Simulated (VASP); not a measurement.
Runs of VASP 6.6.1 on Ca2CuS2O2. Symmetry: P4/mmm, No. 123, tetragonal system. Conventional cell: a = 3.862 Å, b = 3.862 Å, c = 7.745 Å, α = 90.00°, β = 90.00°, γ = 90.00°. Cu (site symmetry 4/mmm) has 4 O at 1.93 Å as nearest neighbours. Around Ca (site symmetry 4mm) lie 4 O at 2.52 Å. S (site symmetry 4mm) has 1 S at 2.14 Å as nearest neighbours. O (site symmetry mmm) has 2 Cu at 1.93 Å as nearest neighbours. The cell comes from a database or a generator and needn't be the stable form of this composition.

| task | level | potentials or basis | cutoff (eV) | smearing | other keys | gap on the mesh (eV) | pressure (GPa) | largest force (eV/Å) |
| --- | --- | --- | --- | --- | --- | --- | --- | --- |
| single point | RPBE | VASP PAW PBE potentials, release 64 (Cu, Ca_pv, S, O) | 500 | gaussian 0.1 eV | - | none | 3.2 | (b) |
| single point | PBE+D3 | VASP PAW PBE potentials, release 64 (Cu, Ca_sv, S, O) | 520 | gaussian 0.05 eV | - | none | -1.6 | (c) |
| band structure | BEEF-vdW | VASP PAW PBE potentials, release 54 (Cu, Ca_sv, S, O) | 520 | gaussian 0.01 eV | - | - | 1.9 | 0.19 |
| atomic charges | r2SCAN | VASP PAW PBE potentials, release 64 (Cu, Ca_sv, S, O) | 520 | gaussian 0.05 eV | NBANDS = 30 | none | (a) | 0.22 |

Alike in all rows: no spin polarisation; cell as given; k mesh 7 × 7 × 4.

**Question.** Estimate the missing entries.

**Answer.** (a) -2.0; (b) 0.10; (c) 0.15.

Caveats: an odd number of electrons without spin polarisation forces a metal; a magnetic or distorted state may lie lower; the run has no spin polarisation; semilocal functionals often make such compounds metallic where correlation or magnetic order opens a gap, which also shifts bond lengths; the PAW data sets were made with another functional, which shifts forces and pressure a little (some runs); pairwise dispersion overbinds metals, which lowers pressure and volume (some runs).

A gap of «none» marks a metal or a gap under the smearing width.

The runs don't all hold the same shells in valence.

Run times: 4 timed runs behind this (inputs of 7 atoms) took 2 to 7.7 min of wall time each, on one MPI rank of AMD EPYC 7R13 (Zen 3). Of these: RPBE single point, 2 min; BEEF-vdW band structure, 7.6 min; PBE+D3 single point, 7.7 min. The times give a sense of scale, and aren't a controlled comparison. The hosts were shared with other jobs.
